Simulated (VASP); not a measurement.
# Cs3Bi2Br9 (P-3m1) in VASP: single point with r2SCAN+rVV10

Aim: the single point of Cs3Bi2Br9 with r2SCAN+rVV10.

Program: VASP 6.6.1. These are calculated values, not measurements. Logs are shortened: lines on timing, memory, paths and dates and some standing lists are left out, and cuts for length are marked.

## (1) The cell of the first run

Symmetry: P-3m1, No. 164, trigonal system. The conventional cell has a = 7.894 Å, b = 7.894 Å, c = 9.797 Å, α = 90.00°, β = 90.00°, γ = 120.00°. Cs (site symmetry 3m) has 12 Br at 3.93 to 4.00 Å and 5 Bi at 4.61 to 5.18 Å within 5.2 Å. Cs (site symmetry -3m) has 12 Br at 3.95 to 4.02 Å and 6 Bi at 4.94 Å within 5.2 Å. Within 3.6 Å of Bi (site symmetry 3m) lie 6 Br at 2.73 to 2.96 Å. Br (site symmetry 2/m) has 2 Bi at 2.96 Å and 8 Br at 3.95 to 4.05 Å and 4 Cs at 3.95 to 4.00 Å within 4.1 Å. Within 3.6 Å of Br (site symmetry m) lie 1 Bi at 2.73 Å.

## (2) Single point, r2SCAN+rVV10

POSCAR reads:

```
Cs3Bi2Br9
1.0
    7.8937503155      0.0000000000      0.0000000000
   -3.9468751578      6.8361883044      0.0000000000
    0.0000000000      0.0000000000      9.7966485619
Cs Bi Br
3 2 9
Direct
    0.6666666667      0.3333333333      0.6640208111
    0.3333333333      0.6666666667      0.3359791889
    0.0000000000      0.0000000000      0.0000000000
    0.6666666667      0.3333333333      0.1932691076
    0.3333333333      0.6666666667      0.8067308924
    0.5000000000      0.5000000000      0.0000000000
    0.5000000000      0.0000000000      0.0000000000
    0.0000000000      0.5000000000      0.0000000000
    0.3273851706      0.1636925853      0.3407679892
    0.8363074147      0.1636925853      0.3407679892
    0.8363074147      0.6726148294      0.3407679892
    0.1636925853      0.3273851706      0.6592320108
    0.1636925853      0.8363074147      0.6592320108
    0.6726148294      0.8363074147      0.6592320108
```

INCAR.step1 reads:

```
PREC = Accurate
ENCUT = 520
ISMEAR = 0
SIGMA = 0.02
LREAL = F
LASPH = T
NELM = 80
NBANDS = 73
GGA = PE
ALGO = Normal
EDIFF = 1E-4
LWAVE = T
LCHARG = F
KPAR = 4
```

INCAR.step2 reads:

```
PREC = Accurate
ENCUT = 520
EDIFF = 1E-6
ISMEAR = 0
SIGMA = 0.02
LREAL = F
LASPH = T
NELM = 80
ALGO = Normal
ISIF = 2
LWAVE = F
LCHARG = F
METAGGA = R2SCAN
LMIXTAU = T
LUSE_VDW = T
IVDW_NL = 2
BPARAM = 11.95
CPARAM = 0.0093
NBANDS = 73
ISTART = 1
KPAR = 4
```

KPOINTS reads:

```
Automatic mesh
0
Gamma
  6 6 4
```

Potentials or basis: VASP PAW PBE potentials, release 64 (Cs_sv, Bi_d, Br).

Started as:

```console
> cat potpaw_PBE.64/Cs_sv/POTCAR potpaw_PBE.64/Bi_d/POTCAR potpaw_PBE.64/Br/POTCAR > POTCAR
> cp INCAR.step1 INCAR
> mpirun -np 4 vasp_std > vasp.out
> cp INCAR.step2 INCAR
> mpirun -np 4 vasp_std > vasp.out
```

OUTCAR:

```text
PREC = Accurate
   ENCUT = 520
   EDIFF = 1E-6
   ISMEAR = 0
   LREAL = F
   LASPH = T
   NELM = 80
   ISIF = 2
   METAGGA = R2SCAN
   IVDW_NL = 2
   BPARAM = 11.95
   ISTART = 1

 ion  position               nearest neighbor table
   1  0.667  0.333  0.664-
   2  0.333  0.667  0.336-
   3  0.000  0.000  0.000-
   4  0.667  0.333  0.193-  10 2.73   9 2.73  11 2.73   8 2.96   7 2.96   6 2.96
   5  0.333  0.667  0.807-  13 2.73  14 2.73  12 2.73   8 2.96   7 2.96   6 2.96
   6  0.500  0.500  0.000-   4 2.96   5 2.96
   7  0.500  0.000  0.000-   4 2.96   5 2.96
   8  0.000  0.500  0.000-   4 2.96   5 2.96
   9  0.327  0.164  0.341-   4 2.73
  10  0.836  0.164  0.341-   4 2.73
  11  0.836  0.673  0.341-   4 2.73
  12  0.164  0.327  0.659-   5 2.73
  13  0.164  0.836  0.659-   5 2.73
  14  0.673  0.836  0.659-   5 2.73

  LATTYP: Found a hexagonal cell.
 ALAT       =     7.8937503155
 C/A-ratio  =     1.2410639012

  Lattice vectors:

 A1 = (   7.8937503155,   0.0000000000,   0.0000000000)
 A2 = (  -3.9468751578,   6.8361883044,   0.0000000000)
 A3 = (   0.0000000000,   0.0000000000,   9.7966485619)

Analysis of symmetry for initial positions (statically):
=====================================================================
 Subroutine PRICEL returns:
 Original cell was already a primitive cell.

 Routine SETGRP: Setting up the symmetry group for a
 hexagonal supercell.

 Subroutine GETGRP returns: Found 12 space group operations
 (whereof 12 operations were pure point group operations)
 out of a pool of 24 trial point group operations.

The static configuration has the point symmetry D_3d.

Analysis of symmetry for dynamics (positions and initial velocities):
=====================================================================
 Subroutine PRICEL returns:
 Original cell was already a primitive cell.

 Routine SETGRP: Setting up the symmetry group for a
 hexagonal supercell.

 Subroutine GETGRP returns: Found 12 space group operations
 (whereof 12 operations were pure point group operations)
 out of a pool of 24 trial point group operations.

The dynamic configuration has the point symmetry D_3d.

 Subroutine INISYM returns: Found 12 space group operations
 (whereof 12 operations are pure point group operations),
 and found     1 'primitive' translations

----------------------------------------------------------------------------------------

                                     Primitive cell

  volume of cell :     528.6581

  direct lattice vectors                    reciprocal lattice vectors
     7.893750316  0.000000000  0.000000000     0.126682497  0.073140174  0.000000000
    -3.946875158  6.836188304  0.000000000     0.000000000  0.146280347  0.000000000
     0.000000000  0.000000000  9.796648562     0.000000000  0.000000000  0.102075725

  length of vectors
     7.893750316  7.893750316  9.796648562     0.146280347  0.146280347  0.102075725

  position of ions in fractional coordinates (direct lattice)
     0.666666667  0.333333333  0.664020811
     0.333333333  0.666666667  0.335979189
     0.000000000  0.000000000  0.000000000
     0.666666667  0.333333333  0.193269108
     0.333333333  0.666666667  0.806730892
     0.500000000  0.500000000  0.000000000
     0.500000000  0.000000000  0.000000000
     0.000000000  0.500000000  0.000000000
     0.327385171  0.163692585  0.340767989
     0.836307415  0.163692585  0.340767989
     0.836307415  0.672614829  0.340767989
     0.163692585  0.327385171  0.659232011
     0.163692585  0.836307415  0.659232011
     0.672614829  0.836307415  0.659232011

  ion indices of the primitive-cell ions
   primitive index   ion index
                 1           1
                 2           2
                 3           3
                 4           4
                 5           5
                 6           6
                 7           7
                 8           8
                 9           9
                10          10
                11          11
                12          12
                13          13
                14          14

----------------------------------------------------------------------------------------

 KPOINTS: Automatic mesh

Automatic generation of k-mesh.
 Grid dimensions read from file:
 generate k-points for:    6    6    4

 Generating k-lattice:

  Cartesian coordinates                     Fractional coordinates (reciprocal lattice)
     0.021113749  0.012190029  0.000000000     0.166666667 -0.000000000  0.000000000
     0.000000000  0.024380058  0.000000000     0.000000000  0.166666667  0.000000000
     0.000000000  0.000000000  0.025518931     0.000000000  0.000000000  0.250000000

  Length of vectors
     0.024380058  0.024380058  0.025518931

  Shift w.r.t. Gamma in fractional coordinates (k-lattice)
     0.000000000  0.000000000  0.000000000

 Subroutine IBZKPT returns following result:
 ===========================================

 Found     24 irreducible k-points:

 Following reciprocal coordinates:
            Coordinates               Weight
  0.000000  0.000000  0.000000      1.000000
  0.166667  0.000000  0.000000      6.000000
  0.333333  0.000000  0.000000      6.000000
  0.500000  0.000000  0.000000      3.000000
  0.166667  0.166667  0.000000      6.000000
  0.333333  0.166667  0.000000     12.000000
[... 16 lines left out ...]
  0.333333  0.166667  0.500000     12.000000
  0.333333  0.333333  0.500000      2.000000
   k-points           NKPTS =     24   k-points in BZ     NKDIM =     24   number of bands    NBANDS=     73
   number of dos      NEDOS =    301   number of ions     NIONS =     14
   total plane-waves  NPLWV = 288000
   dimension x,y,z NGX =    60 NGY =   60 NGZ =   80
   dimension x,y,z NGXF=   120 NGYF=  120 NGZF=  160
   ions per type =               3   2   9
   NGX,Y,Z   is equivalent  to a cutoff of  12.64, 12.64, 13.58 a.u.
   NGXF,Y,Z  is equivalent  to a cutoff of  25.27, 25.27, 27.15 a.u.
 SYSTEM =  unknown system
   PREC   = accura    normal or accurate (medium, high low for compatibility)
   ISTART =      1    job   : 0-new  1-cont  2-samecut
   ICHARG =      0    charge: 1-file 2-atom 10-const
   ISPIN  =      1    spin polarized calculation?
   LNONCOLLINEAR =      F non collinear calculations
   LSORBIT =      F    spin-orbit coupling
   LASPH  =      T    aspherical Exc in radial PAW
   ENCUT  =  520.0 eV  38.22 Ry    6.18 a.u.  14.68 14.68 18.22*2*pi/ulx,y,z
   NELM   =     80;   NELMIN=  2; NELMDL=  0     # of ELM steps
   EDIFF  = 0.1E-05   stopping-criterion for ELM
   LREAL  =      F    real-space projection
   EDIFFG = 0.1E-04   stopping-criterion for IOM
   NSW    =      0    number of steps for IOM
   IBRION =     -1    ionic relax: 0-MD 1-quasi-New 2-CG
   NFREE  =      0    steps in history (QN), initial steepest desc. (CG)
   ISIF   =      2    stress and relaxation
   ISYM   =      2    0-nonsym 1-usesym 2-fastsym
   POTIM  = 0.5000    time-step for ionic-motion
   TEBEG  =    0.0;   TEEND  =   0.0 temperature during run
   PSTRESS=    0.0 pullay stress
   NELECT =     120.0000    total number of electrons
   NUPDOWN=      -1.0000    fix difference up-down
   EMIN   =  10.00;   EMAX   =-10.00  energy-range for DOS
   EFERMI =   0.00;   METHOD = LEGACY
   ISMEAR =     0;   SIGMA  =   0.02  broadening in eV -4-tet -1-fermi 0-gaus
   EFERMI_NEDOS =   21; number of points for ismear=-14 and -15
   IALGO  =     38    algorithm
   IMIX   =      4    mixing-type and parameters
     AMIX     =   0.40;   BMIX     =  1.00
     AMIX_MAG =   1.60;   BMIX_MAG =  1.00
  volume/ion in A,a.u.               =      37.76       254.83
  Fermi-wavevector in a.u.,A,eV,Ry     =   0.998643  1.887162 13.568925  0.997288
  Thomas-Fermi vector in A             =   2.130880
   LORBIT       =      0    0 simple, 1 ext, 2 COOP (PROOUT), +10 PAW based schemes
   METAGGA = R2SCAN    functional components
   LHFCALC =     F    Hartree Fock is set to
   AEXX    =    0.0000 exact exchange contribution
   IVDW_NL    =     2    kernel type
   BPARAM     =11.9500
   IVDW    =     0    specifies the selected vdW correction
   LEPSILON=     F    determine dielectric tensor
   LRPA    =     F    only Hartree local field effects (RPA)
 non-spin polarized calculation
 Gauss-broadening in eV      SIGMA  =   0.02
  energy-cutoff  :      520.00
  volume of cell :      528.66
 maximum number of plane-waves:     14299
 NGX is ok and might be reduce to    60
   NGX = 29   NGY = 29   NGZ = 37

 number of electron     119.9999999 magnetization

 Free energy of the ion-electron system (eV)
  ---------------------------------------------------
  ext. energy  EPLUGINS =         0.00000000
  ---------------------------------------------------
  free energy    TOTEN  =      -327.39112359 eV

  energy without entropy =     -327.39112359  energy(sigma->0) =     -327.39112359

 E-fermi :   0.3321     XC(G=0):  -8.4572

 val. band max:        0.1885539800   @ k =   0.1667   0.0000   0.0000
 cond. band min:       2.9469421489   @ k =   0.0000   0.0000   0.0000
 fundamental gap:      2.7583881689
 Fermi energy:         0.3321464142

 k-point     1 :       0.0000    0.0000    0.0000
  band No.  band energies     occupation
      1     -22.9229      2.00000
      2     -22.9229      2.00000
      3     -22.9196      2.00000
      4     -22.9196      2.00000
      5     -22.8707      2.00000
      6     -22.8706      2.00000
[... 64 lines left out ...]
     71       6.5570      0.00000
     72       6.5570      0.00000
[... 1723 lines left out ...]
     71       7.1279      0.00000
     72       7.2557      0.00000
 [bands above 72 left out]

------------------------ aborting loop because EDIFF is reached ----------------------------------------

  FORCE on cell =-STRESS in cart. coord.  units (eV):
  Direction    XX          YY          ZZ          XY          YZ          ZX
  --------------------------------------------------------------------------------------
  -------------------------------------------------------------------------------------
  Total        0.3136674      0.3136674      0.3001831     -0.0000000      0.0000000     -0.0000000
  in kB        0.9506160      0.9506160      0.9097497     -0.0000000      0.0000000     -0.0000000
  external PRESSURE =       0.9369939 kB  Pullay stress =       0.0000000 kB

 VOLUME and BASIS-vectors are now :
 -----------------------------------------------------------------------------
  energy-cutoff  :      520.00
  volume of cell :      528.66
      direct lattice vectors                 reciprocal lattice vectors
     7.893750316  0.000000000  0.000000000     0.126682497  0.073140174  0.000000000
    -3.946875158  6.836188304  0.000000000     0.000000000  0.146280347  0.000000000
     0.000000000  0.000000000  9.796648562     0.000000000  0.000000000  0.102075725

 POSITION                                       TOTAL-FORCE (eV/Angst)
 -----------------------------------------------------------------------------------
      3.94688      2.27873      6.50518        -0.000000      0.000000      0.001321
     -0.00000      4.55746      3.29147        -0.000000      0.000000     -0.001321
      0.00000      0.00000      0.00000        -0.000000      0.000000     -0.000000
      3.94688      2.27873      1.89339        -0.000000      0.000000     -0.017702
     -0.00000      4.55746      7.90326        -0.000000      0.000000      0.017702
      1.97344      3.41809      0.00000        -0.000000      0.000000     -0.000000
      3.94688      0.00000      0.00000        -0.000000      0.000000     -0.000000
     -1.97344      3.41809      0.00000        -0.000000      0.000000     -0.000000
      1.93822      1.11903      3.33838        -0.014477     -0.008359      0.010391
      5.95553      1.11903      3.33838         0.014477     -0.008359      0.010391
      3.94688      4.59812      3.33838        -0.000000      0.016717      0.010391
     -0.00000      2.23807      6.45826         0.000000     -0.016717     -0.010391
     -2.00865      5.71715      6.45826        -0.014477      0.008359     -0.010391
      2.00865      5.71715      6.45826         0.014477      0.008359     -0.010391
 -----------------------------------------------------------------------------------
    total drift:                                0.000000     -0.000000     -0.000000

  FREE ENERGIE OF THE ION-ELECTRON SYSTEM (eV)
  ---------------------------------------------------
  free  energy   TOTEN  =      -327.3911235891 eV

  energy  without entropy=     -327.3911235891  energy(sigma->0) =     -327.39112359
```

Run time: 51 min. Hardware: 4 MPI ranks of AMD EPYC 7R43 (Zen 3), shared host; peak memory 2.1 GiB.

Results:

```yaml
Free_energy: -327.3911 eV
Pressure: 0.1 GPa
Largest_force: 0.020 eV/Å
Band_gap_on_the_k_mesh: 2.76 eV (least direct gap 2.78 eV)
```

Forces in eV/Å, atoms in the order of the input:
```
Cs   0.000  0.000  0.001
Cs   0.000  0.000 -0.001
Cs   0.000  0.000  0.000
Bi   0.000  0.000 -0.018
Bi   0.000  0.000  0.018
Br   0.000  0.000  0.000
Br   0.000  0.000  0.000
Br   0.000  0.000  0.000
Br  -0.014 -0.008  0.010
Br   0.014 -0.008  0.010
Br   0.000  0.017  0.010
Br   0.000 -0.017 -0.010
Br  -0.014  0.008 -0.010
Br   0.014  0.008 -0.010
```

Levels at points of the mesh, in eV from the valence-band top:
```tsv
k point	band 58	band 59	band 60	band 61	band 62	band 63
(0.00, 0.00, 0.00)	-0.77	-0.70	-0.02	2.76	3.55	3.55
(0.50, 0.00, 0.00)	-0.62	-0.60	-0.29	3.45	3.49	3.54
(0.00, 0.00, 0.50)	-0.59	-0.59	-0.58	3.00	3.05	3.05
(0.50, 0.00, 0.50)	-0.74	-0.45	-0.31	3.13	3.70	3.78
```

Caveat: the PAW data sets were made with another functional, which shifts forces and pressure a little; spin-orbit coupling is left out, which moves the levels of the heavy elements. A k mesh can miss the band edges.
